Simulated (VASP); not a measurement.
# TiRe (Cmmm) in VASP: notebook

Runs on TiRe. Level: PBEsol. Tasks: single point.

Everything below comes from runs of VASP 6.6.1. Logs are shortened: lines on timing, memory, paths and dates and some standing lists are left out, and cuts for length are marked.

**1. The cell of the first run**

It takes space group Cmmm (No. 65, orthorhombic). Conventional cell: a = 4.120 Å, b = 4.699 Å, c = 3.118 Å, α = 90.00°, β = 90.00°, γ = 90.00°. Within 3.4 Å of Ti (site symmetry mmm) lie 8 Re at 2.58 to 2.82 Å and 6 Ti at 3.12 Å. Within 3.4 Å of Re (site symmetry mmm) lie 8 Ti at 2.58 to 2.82 Å and 6 Re at 3.12 Å.

**2. Single point, PBEsol (strain +0.1312 x Voigt [0, 0, 0, 0, 1, 0])**

The input, INCAR:

```
  PREC = Accurate
  ENCUT = 520
  EDIFF = 1E-6
  ISMEAR = 0
  SIGMA = 0.15
  LREAL = False
  LASPH = True
  NELM = 100
  ALGO = Normal
  ISIF = 2
  LWAVE = False
  LCHARG = False
  GGA = PS
  NBANDS = 16
```

The input, KPOINTS:

```
Automatic mesh
0
Gamma
  16 16 16
```

The input, POSCAR:

```
TiRe
1.0
    3.1180000000      0.0000000000      0.2045408000
    0.0000000000      3.1180000000      0.0000000000
    0.2045408000      0.0000000000      3.1180000000
Ti Re
1 1
Direct
    0.5000000000      0.5000000000      0.5000000000
    0.0000000000      0.0000000000      0.0000000000
```

Potentials or basis: VASP PAW PBE potentials, release 64 (Ti_sv, Re).

Command:

```console
$ cat potpaw_PBE.64/Ti_sv/POTCAR potpaw_PBE.64/Re/POTCAR > POTCAR
$ mpirun -np 1 vasp_std > vasp.out
```

OUTCAR:

```text
PREC = Accurate
   ENCUT = 520
   EDIFF = 1E-6
   ISMEAR = 0
   LREAL = False
   LASPH = True
   NELM = 100
   ISIF = 2
   GGA = PS

 ion  position               nearest neighbor table
   1  0.500  0.500  0.500-   2 2.58   2 2.58   2 2.58   2 2.58   2 2.82   2 2.82   2 2.82   2 2.82

   2  0.000  0.000  0.000-   1 2.58   1 2.58   1 2.58   1 2.58   1 2.82   1 2.82   1 2.82   1 2.82

  LATTYP: Found a base centered orthorhombic cell.
 ALAT       =     4.1202535141
 B/A-ratio  =     1.1404109589
 C/A-ratio  =     0.7567495518

  Lattice vectors:

 A1 = (  -3.1180000000,   0.0000000000,  -0.2045408000)
 A2 = (   0.2045408000,   0.0000000000,   3.1180000000)
 A3 = (   0.0000000000,   3.1180000000,   0.0000000000)

Analysis of symmetry for initial positions (statically):
=====================================================================
 Subroutine PRICEL returns:
 Original cell was already a primitive cell.

 Routine SETGRP: Setting up the symmetry group for a
 base centered orthorhombic supercell.

 Subroutine GETGRP returns: Found  8 space group operations
 (whereof  8 operations were pure point group operations)
 out of a pool of  8 trial point group operations.

The static configuration has the point symmetry D_2h.

Analysis of symmetry for dynamics (positions and initial velocities):
=====================================================================
 Subroutine PRICEL returns:
 Original cell was already a primitive cell.

 Routine SETGRP: Setting up the symmetry group for a
 base centered orthorhombic supercell.

 Subroutine GETGRP returns: Found  8 space group operations
 (whereof  8 operations were pure point group operations)
 out of a pool of  8 trial point group operations.

The dynamic configuration has the point symmetry D_2h.

 Subroutine INISYM returns: Found  8 space group operations
 (whereof  8 operations are pure point group operations),
 and found     1 'primitive' translations

----------------------------------------------------------------------------------------

                                     Primitive cell

  volume of cell :      30.1825

  direct lattice vectors                    reciprocal lattice vectors
     3.118000000  0.000000000  0.204540800     0.322104541  0.000000000 -0.021130058
     0.000000000  3.118000000  0.000000000     0.000000000  0.320718409  0.000000000
     0.204540800  0.000000000  3.118000000    -0.021130058  0.000000000  0.322104541

  length of vectors
     3.124701736  3.118000000  3.124701736     0.322796863  0.320718409  0.322796863

  position of ions in fractional coordinates (direct lattice)
     0.500000000  0.500000000  0.500000000
     0.000000000  0.000000000  0.000000000

  ion indices of the primitive-cell ions
   primitive index   ion index
                 1           1
                 2           2

----------------------------------------------------------------------------------------

 KPOINTS: Automatic mesh

Automatic generation of k-mesh.
 Grid dimensions read from file:
 generate k-points for:   16   16   16

 Generating k-lattice:

  Cartesian coordinates                     Fractional coordinates (reciprocal lattice)
     0.020131534  0.000000000 -0.001320629     0.062500000  0.000000000  0.000000000
     0.000000000  0.020044901  0.000000000     0.000000000  0.062500000  0.000000000
    -0.001320629  0.000000000  0.020131534     0.000000000  0.000000000  0.062500000

  Length of vectors
     0.020174804  0.020044901  0.020174804

  Shift w.r.t. Gamma in fractional coordinates (k-lattice)
     0.000000000  0.000000000  0.000000000

 Subroutine IBZKPT returns following result:
 ===========================================

 Found    657 irreducible k-points:

 Following reciprocal coordinates:
            Coordinates               Weight
  0.000000  0.000000  0.000000      1.000000
  0.062500  0.000000  0.000000      4.000000
  0.125000  0.000000  0.000000      4.000000
  0.187500  0.000000 -0.000000      4.000000
  0.250000  0.000000  0.000000      4.000000
  0.312500  0.000000 -0.000000      4.000000
[... 16 lines left out ...]
  0.250000  0.125000  0.000000      8.000000
  0.312500  0.125000 -0.000000      8.000000
 [... further k-points ...]
   k-points           NKPTS =    657   k-points in BZ     NKDIM =    657   number of bands    NBANDS=     16
   number of dos      NEDOS =    301   number of ions     NIONS =      2
   total plane-waves  NPLWV =  13824
   dimension x,y,z NGX =    24 NGY =   24 NGZ =   24
   dimension x,y,z NGXF=    48 NGYF=   48 NGZF=   48
   ions per type =               1   1
   NGX,Y,Z   is equivalent  to a cutoff of  12.77, 12.80, 12.77 a.u.
   NGXF,Y,Z  is equivalent  to a cutoff of  25.54, 25.59, 25.54 a.u.
 SYSTEM =  unknown system
   PREC   = accura    normal or accurate (medium, high low for compatibility)
   ISTART =      0    job   : 0-new  1-cont  2-samecut
   ICHARG =      2    charge: 1-file 2-atom 10-const
   ISPIN  =      1    spin polarized calculation?
   LNONCOLLINEAR =      F non collinear calculations
   LSORBIT =      F    spin-orbit coupling
   LASPH  =      T    aspherical Exc in radial PAW
   ENCUT  =  520.0 eV  38.22 Ry    6.18 a.u.   5.81  5.80  5.81*2*pi/ulx,y,z
   NELM   =    100;   NELMIN=  2; NELMDL= -5     # of ELM steps
   EDIFF  = 0.1E-05   stopping-criterion for ELM
   LREAL  =      F    real-space projection
   EDIFFG = 0.1E-04   stopping-criterion for IOM
   NSW    =      0    number of steps for IOM
   IBRION =     -1    ionic relax: 0-MD 1-quasi-New 2-CG
   NFREE  =      0    steps in history (QN), initial steepest desc. (CG)
   ISIF   =      2    stress and relaxation
   ISYM   =      2    0-nonsym 1-usesym 2-fastsym
   POTIM  = 0.5000    time-step for ionic-motion
   TEBEG  =    0.0;   TEEND  =   0.0 temperature during run
   PSTRESS=    0.0 pullay stress
   NELECT =      19.0000    total number of electrons
   NUPDOWN=      -1.0000    fix difference up-down
   EMIN   =  10.00;   EMAX   =-10.00  energy-range for DOS
   EFERMI =   0.00;   METHOD = LEGACY
   ISMEAR =     0;   SIGMA  =   0.15  broadening in eV -4-tet -1-fermi 0-gaus
   EFERMI_NEDOS =   21; number of points for ismear=-14 and -15
   IALGO  =     38    algorithm
   IMIX   =      4    mixing-type and parameters
     AMIX     =   0.40;   BMIX     =  1.00
     AMIX_MAG =   1.60;   BMIX_MAG =  1.00
  volume/ion in A,a.u.               =      15.09       101.84
  Fermi-wavevector in a.u.,A,eV,Ry     =   1.403054  2.651387 26.783874  1.968559
  Thomas-Fermi vector in A             =   2.525754
   LORBIT       =      0    0 simple, 1 ext, 2 COOP (PROOUT), +10 PAW based schemes
   GGA     = PS    functional components
   LHFCALC =     F    Hartree Fock is set to
   AEXX    =    0.0000 exact exchange contribution
   IVDW    =     0    specifies the selected vdW correction
   LEPSILON=     F    determine dielectric tensor
   LRPA    =     F    only Hartree local field effects (RPA)
 non-spin polarized calculation
 Gauss-broadening in eV      SIGMA  =   0.15
  energy-cutoff  :      520.00
  volume of cell :       30.18
 maximum number of plane-waves:       832
   NGX = 11   NGY = 11   NGZ = 11

 number of electron      19.0000002 magnetization

 Free energy of the ion-electron system (eV)
  ---------------------------------------------------
  ext. energy  EPLUGINS =         0.00000000
  ---------------------------------------------------
  free energy    TOTEN  =       -22.38109797 eV

  energy without entropy =      -22.36264419  energy(sigma->0) =      -22.37187108

 E-fermi :   8.1042     XC(G=0): -13.0167

 val. band max:        8.0999699728   @ k =   0.4375   0.0625   0.3125
 cond. band min:       8.1060219492   @ k =  -0.4375   0.3750   0.0625
 fundamental gap:      0.0060519763
 Fermi energy:         8.1042092627

 k-point     1 :       0.0000    0.0000    0.0000
  band No.  band energies     occupation
      1     -47.7823      2.00000
      2     -24.0663      2.00000
      3     -24.0633      2.00000
      4     -24.0463      2.00000
      5       0.3971      2.00000
      6       3.7711      2.00000
[... 8 lines left out ...]
     15      13.8479      0.00000
     16      17.1746      0.00000

 k-point     2 :       0.0625    0.0000    0.0000
  band No.  band energies     occupation
      1     -47.7813      2.00000
      2     -24.0689      2.00000
      3     -24.0663      2.00000
      4     -24.0497      2.00000
      5       0.4833      2.00000
      6       3.8203      2.00000
[... 8 lines left out ...]
     15      13.6479      0.00000
     16      17.1895      0.00000

 k-point     3 :       0.1250    0.0000    0.0000
  band No.  band energies     occupation
      1     -47.7786      2.00000
      2     -24.0908      2.00000
      3     -24.0665      2.00000
      4     -24.0531      2.00000
      5       0.7363      2.00000
      6       3.9621      2.00000
[... 8 lines left out ...]
     15      13.2014      0.00000
     16      16.6782      0.00000

 k-point     4 :       0.1875    0.0000   -0.0000
  band No.  band energies     occupation
      1     -47.7746      2.00000
      2     -24.1269      2.00000
      3     -24.0667      2.00000
      4     -24.0546      2.00000
      5       1.1395      2.00000
      6       4.1852      2.00000
[... 8 lines left out ...]
     15      12.6971      0.00000
     16      15.7007      0.00000
[... 324 lines left out ...]
 k-point    22 :       0.1875    0.1250   -0.0000
  band No.  band energies     occupation
      1     -47.7715      2.00000
      2     -24.1282      2.00000
      3     -24.0951      2.00000
      4     -24.0529      2.00000
      5       1.4382      2.00000
      6       4.4072      2.00000
[... 8 lines left out ...]
     15      12.8125      0.00000
     16      16.4664      0.00000

 k-point    23 :       0.2500    0.1250    0.0000
  band No.  band energies     occupation
      1     -47.7670      2.00000
      2     -24.1676      2.00000
      3     -24.0955      2.00000
      4     -24.0531      2.00000
      5       1.9306      2.00000
      6       4.6533      2.00000
[... 8 lines left out ...]
     15      12.6000      0.00000
     16      15.3733      0.00000

 k-point    24 :       0.3125    0.1250   -0.0000
  band No.  band energies     occupation
      1     -47.7626      2.00000
      2     -24.2081      2.00000
      3     -24.0948      2.00000
      4     -24.0532      2.00000
      5       2.4858      2.00000
      6       4.9179      2.00000
[... 8 lines left out ...]
     15      12.2986      0.00000
     16      14.2801      0.00000

 [... further k-points ...]

------------------------ aborting loop because EDIFF is reached ----------------------------------------

  FORCE on cell =-STRESS in cart. coord.  units (eV):
  Direction    XX          YY          ZZ          XY          YZ          ZX
  --------------------------------------------------------------------------------------
  -------------------------------------------------------------------------------------
  Total       -0.9189220     -0.9256006     -0.9189220      0.0000000      0.0000000     -2.0862490
  in kB      -48.7791076    -49.1336261    -48.7791076      0.0000000      0.0000000   -110.7442904
  external PRESSURE =     -48.8972804 kB  Pullay stress =       0.0000000 kB

 VOLUME and BASIS-vectors are now :
 -----------------------------------------------------------------------------
  energy-cutoff  :      520.00
  volume of cell :       30.18
      direct lattice vectors                 reciprocal lattice vectors
     3.118000000  0.000000000  0.204540800     0.322104541  0.000000000 -0.021130058
     0.000000000  3.118000000  0.000000000     0.000000000  0.320718409  0.000000000
     0.204540800  0.000000000  3.118000000    -0.021130058  0.000000000  0.322104541

 POSITION                                       TOTAL-FORCE (eV/Angst)
 -----------------------------------------------------------------------------------
      1.66127      1.55900      1.66127        -0.000000      0.000000      0.000000
      0.00000      0.00000      0.00000         0.000000      0.000000      0.000000
 -----------------------------------------------------------------------------------
    total drift:                               -0.000000      0.000000     -0.000000

  FREE ENERGIE OF THE ION-ELECTRON SYSTEM (eV)
  ---------------------------------------------------
  free  energy   TOTEN  =       -22.3810979663 eV

  energy  without entropy=      -22.3626441948  energy(sigma->0) =      -22.37187108
```

Run time: 88 s. Hardware: 1 thread of Intel Xeon 6975P-C (Granite Rapids), shared host; peak memory 0.44 GiB.

Results:

| Item | Value |
| --- | --- |
| Free energy | -22.3811 eV |
| Pressure | -4.9 GPa |
| Band gap on the k mesh | zero (an odd number of electrons rules out a gap without spin polarisation) |

Levels at points of the mesh, in eV from the Fermi level:
| k point | band 6 | band 7 | band 8 | band 9 | band 10 | band 11 | band 12 | band 13 | band 14 | band 15 |
| --- | --- | --- | --- | --- | --- | --- | --- | --- | --- | --- |
| (0.00, 0.00, 0.00) | -4.33 | -4.14 | -0.98 | -0.45 | 0.77 | 2.94 | 3.28 | 3.80 | 4.60 | 5.74 |
| (0.50, 0.00, 0.00) | -2.66 | -2.48 | -0.30 | -0.18 | -0.16 | 1.39 | 1.42 | 1.55 | 2.65 | 3.46 |
| (0.00, 0.50, 0.00) | -2.66 | -2.35 | -0.30 | -0.26 | -0.05 | 1.26 | 1.42 | 1.47 | 2.57 | 3.43 |
| (0.50, 0.50, 0.00) | -4.33 | -2.10 | -2.09 | 1.61 | 1.62 | 2.50 | 2.88 | 3.14 | 3.64 | 5.10 |
| (0.50, 0.00, 0.50) | -4.41 | -2.35 | -1.85 | 0.57 | 2.19 | 2.35 | 2.78 | 3.54 | 4.04 | 4.84 |
| (0.50, 0.50, 0.50) | -2.56 | -2.12 | -1.11 | -0.68 | -0.25 | 2.87 | 2.95 | 3.65 | 3.68 | 7.54 |

Caveat: the cell differs from its parent crystal (strain +0.1312 x Voigt [0, 0, 0, 0, 1, 0]); the cell stands under tension; the PAW data sets were made with another functional, which shifts forces and pressure a little; spin-orbit coupling is left out, which moves the levels of the heavy elements.

**3. Single point, PBEsol (strain +0.1125 x Voigt [0, 0, 0, 0, 1, 0])**

The input, INCAR:

```
SYSTEM = TiRe
PREC = Accurate
ENCUT = 520
EDIFF = 1E-6
ISMEAR = 0
SIGMA = 0.15
LREAL = .FALSE.
LASPH = .TRUE.
NELM = 100
ALGO = Normal
ISIF = 2
LWAVE = .FALSE.
LCHARG = .FALSE.
GGA = PS
NBANDS = 16
```

The input, KPOINTS:

```
regular mesh
0
G
  16 16 16
  0 0 0
```

The input, POSCAR:

```
TiRe
1.0
    3.1180000000      0.0000000000      0.1753875000
    0.0000000000      3.1180000000      0.0000000000
    0.1753875000      0.0000000000      3.1180000000
Ti Re
1 1
Direct
    0.5000000000      0.5000000000      0.5000000000
    0.0000000000      0.0000000000      0.0000000000
```

Potentials or basis: VASP PAW PBE potentials, release 64 (Ti_sv, Re).

Command:

```console
$ cat potpaw_PBE.64/Ti_sv/POTCAR potpaw_PBE.64/Re/POTCAR > POTCAR
$ mpirun -np 1 vasp_std > vasp.out
```

Run time: 88 s. Hardware: 1 thread of Intel Xeon 6975P-C (Granite Rapids), shared host; peak memory 0.43 GiB.

It converged, with:

| Quantity | Value |
| --- | --- |
| Free energy | -22.4158 eV |
| Pressure | -5.6 GPa |
| Band gap on the k mesh | zero (an odd number of electrons rules out a gap without spin polarisation) |

Stress tensor (GPa, compression positive):
```
-5.51  0.00 -9.17
 0.00 -5.82  0.00
-9.17  0.00 -5.51
```

Levels at points of the mesh, in eV from the Fermi level:
```tsv
k point	band 7	band 8	band 9	band 10	band 11	band 12	band 13	band 14
(0.00, 0.00, 0.00)	-4.14	-0.83	-0.34	0.67	2.93	3.19	3.94	4.65
(0.50, 0.00, 0.00)	-2.45	-0.28	-0.18	-0.15	1.42	1.44	1.53	2.67
(0.00, 0.50, 0.00)	-2.35	-0.29	-0.25	-0.06	1.32	1.43	1.48	2.61
(0.50, 0.50, 0.00)	-2.06	-2.05	1.61	1.62	2.50	2.89	3.13	3.65
(0.50, 0.00, 0.50)	-2.28	-1.85	0.71	2.24	2.47	2.61	3.45	3.98
(0.50, 0.50, 0.50)	-2.17	-1.04	-0.67	-0.30	2.92	2.98	3.68	3.71
```

Caveat: the cell differs from its parent crystal (strain +0.1125 x Voigt [0, 0, 0, 0, 1, 0]); the cell stands under tension; the PAW data sets were made with another functional, which shifts forces and pressure a little; spin-orbit coupling is left out, which moves the levels of the heavy elements.

**4. Single point, PBEsol (strain -0.0750 x Voigt [0, 0, 0, 0, 1, 0])**

The input, INCAR:

```
PREC = Accurate
ENCUT = 520
EDIFF = 1E-6
ISMEAR = 0
SIGMA = 0.15
LREAL = False
LASPH = True
NELM = 100
ALGO = Normal
ISIF = 2
LWAVE = False
LCHARG = False
GGA = PS
NBANDS = 16
```

The input, KPOINTS:

```
Automatic mesh
0
Gamma
  16 16 16
```

The input, POSCAR:

```
TiRe
1.0
    3.1180000000      0.0000000000     -0.1169250000
    0.0000000000      3.1180000000      0.0000000000
   -0.1169250000      0.0000000000      3.1180000000
Ti Re
1 1
Direct
    0.5000000000      0.5000000000      0.5000000000
    0.0000000000      0.0000000000      0.0000000000
```

Command:

```console
$ cat potpaw_PBE.64/Ti_sv/POTCAR potpaw_PBE.64/Re/POTCAR > POTCAR
$ mpirun -np 1 vasp_std > vasp.out
```

Wall time 88 s (1 thread of Intel Xeon 6975P-C (Granite Rapids), shared host); peak memory 0.43 GiB.

The run converged. Its results:

- Free energy: -22.4660 eV
- Pressure: -6.8 GPa
- Band gap on the k mesh: zero (an odd number of electrons rules out a gap without spin polarisation)

Stress tensor (GPa, compression positive):
```
-6.68  0.00  5.62
 0.00 -7.15  0.00
 5.62  0.00 -6.68
```

Levels at points of the mesh, in eV from the Fermi level:
| k point | band 6 | band 7 | band 8 | band 9 | band 10 | band 11 | band 12 | band 13 | band 14 | band 15 |
| --- | --- | --- | --- | --- | --- | --- | --- | --- | --- | --- |
| (0.00, 0.00, 0.00) | -4.21 | -4.14 | -0.54 | -0.16 | 0.46 | 2.92 | 3.04 | 4.22 | 4.72 | 5.33 |
| (0.50, 0.00, 0.00) | -2.62 | -2.40 | -0.25 | -0.21 | -0.10 | 1.46 | 1.46 | 1.51 | 2.70 | 3.51 |
| (0.00, 0.50, 0.00) | -2.62 | -2.35 | -0.26 | -0.23 | -0.06 | 1.42 | 1.45 | 1.49 | 2.68 | 3.49 |
| (0.50, 0.50, 0.00) | -4.29 | -2.00 | -2.00 | 1.62 | 1.62 | 2.49 | 2.91 | 3.12 | 3.67 | 5.27 |
| (0.50, 0.00, 0.50) | -4.32 | -2.14 | -1.86 | 1.01 | 2.27 | 2.34 | 2.70 | 3.28 | 3.85 | 5.04 |
| (0.50, 0.50, 0.50) | -2.52 | -2.28 | -0.90 | -0.66 | -0.41 | 3.01 | 3.03 | 3.73 | 3.74 | 7.68 |

Caveat: the cell differs from its parent crystal (strain -0.0750 x Voigt [0, 0, 0, 0, 1, 0]); the cell stands under tension; the PAW data sets were made with another functional, which shifts forces and pressure a little; spin-orbit coupling is left out, which moves the levels of the heavy elements.

**5. Summary**

| cell | gap on the mesh (eV) | pressure (GPa) |
| --- | --- | --- |
| a = 3.125, b = 3.118 Å, angles 90.0, 82.5, 90.0°, 2 atoms | none | -4.9 |
| a = 3.123, b = 3.118 Å, angles 90.0, 83.6, 90.0°, 2 atoms | none | -5.6 |
| a = 3.120, b = 3.118 Å, angles 90.0, 94.3, 90.0°, 2 atoms | none | -6.8 |

Alike in all rows: task single point; level PBEsol; potentials or basis VASP PAW PBE potentials, release 64 (Ti_sv, Re); no spin polarisation; k mesh 16 × 16 × 16; cutoff (eV) 520; smearing gaussian 0.15 eV.

Caveats: the cell stands under tension; the PAW data sets were made with another functional, which shifts forces and pressure a little; spin-orbit coupling is left out, which moves the levels of the heavy elements.

Absolute energies hang on the potentials; compare differences alone.
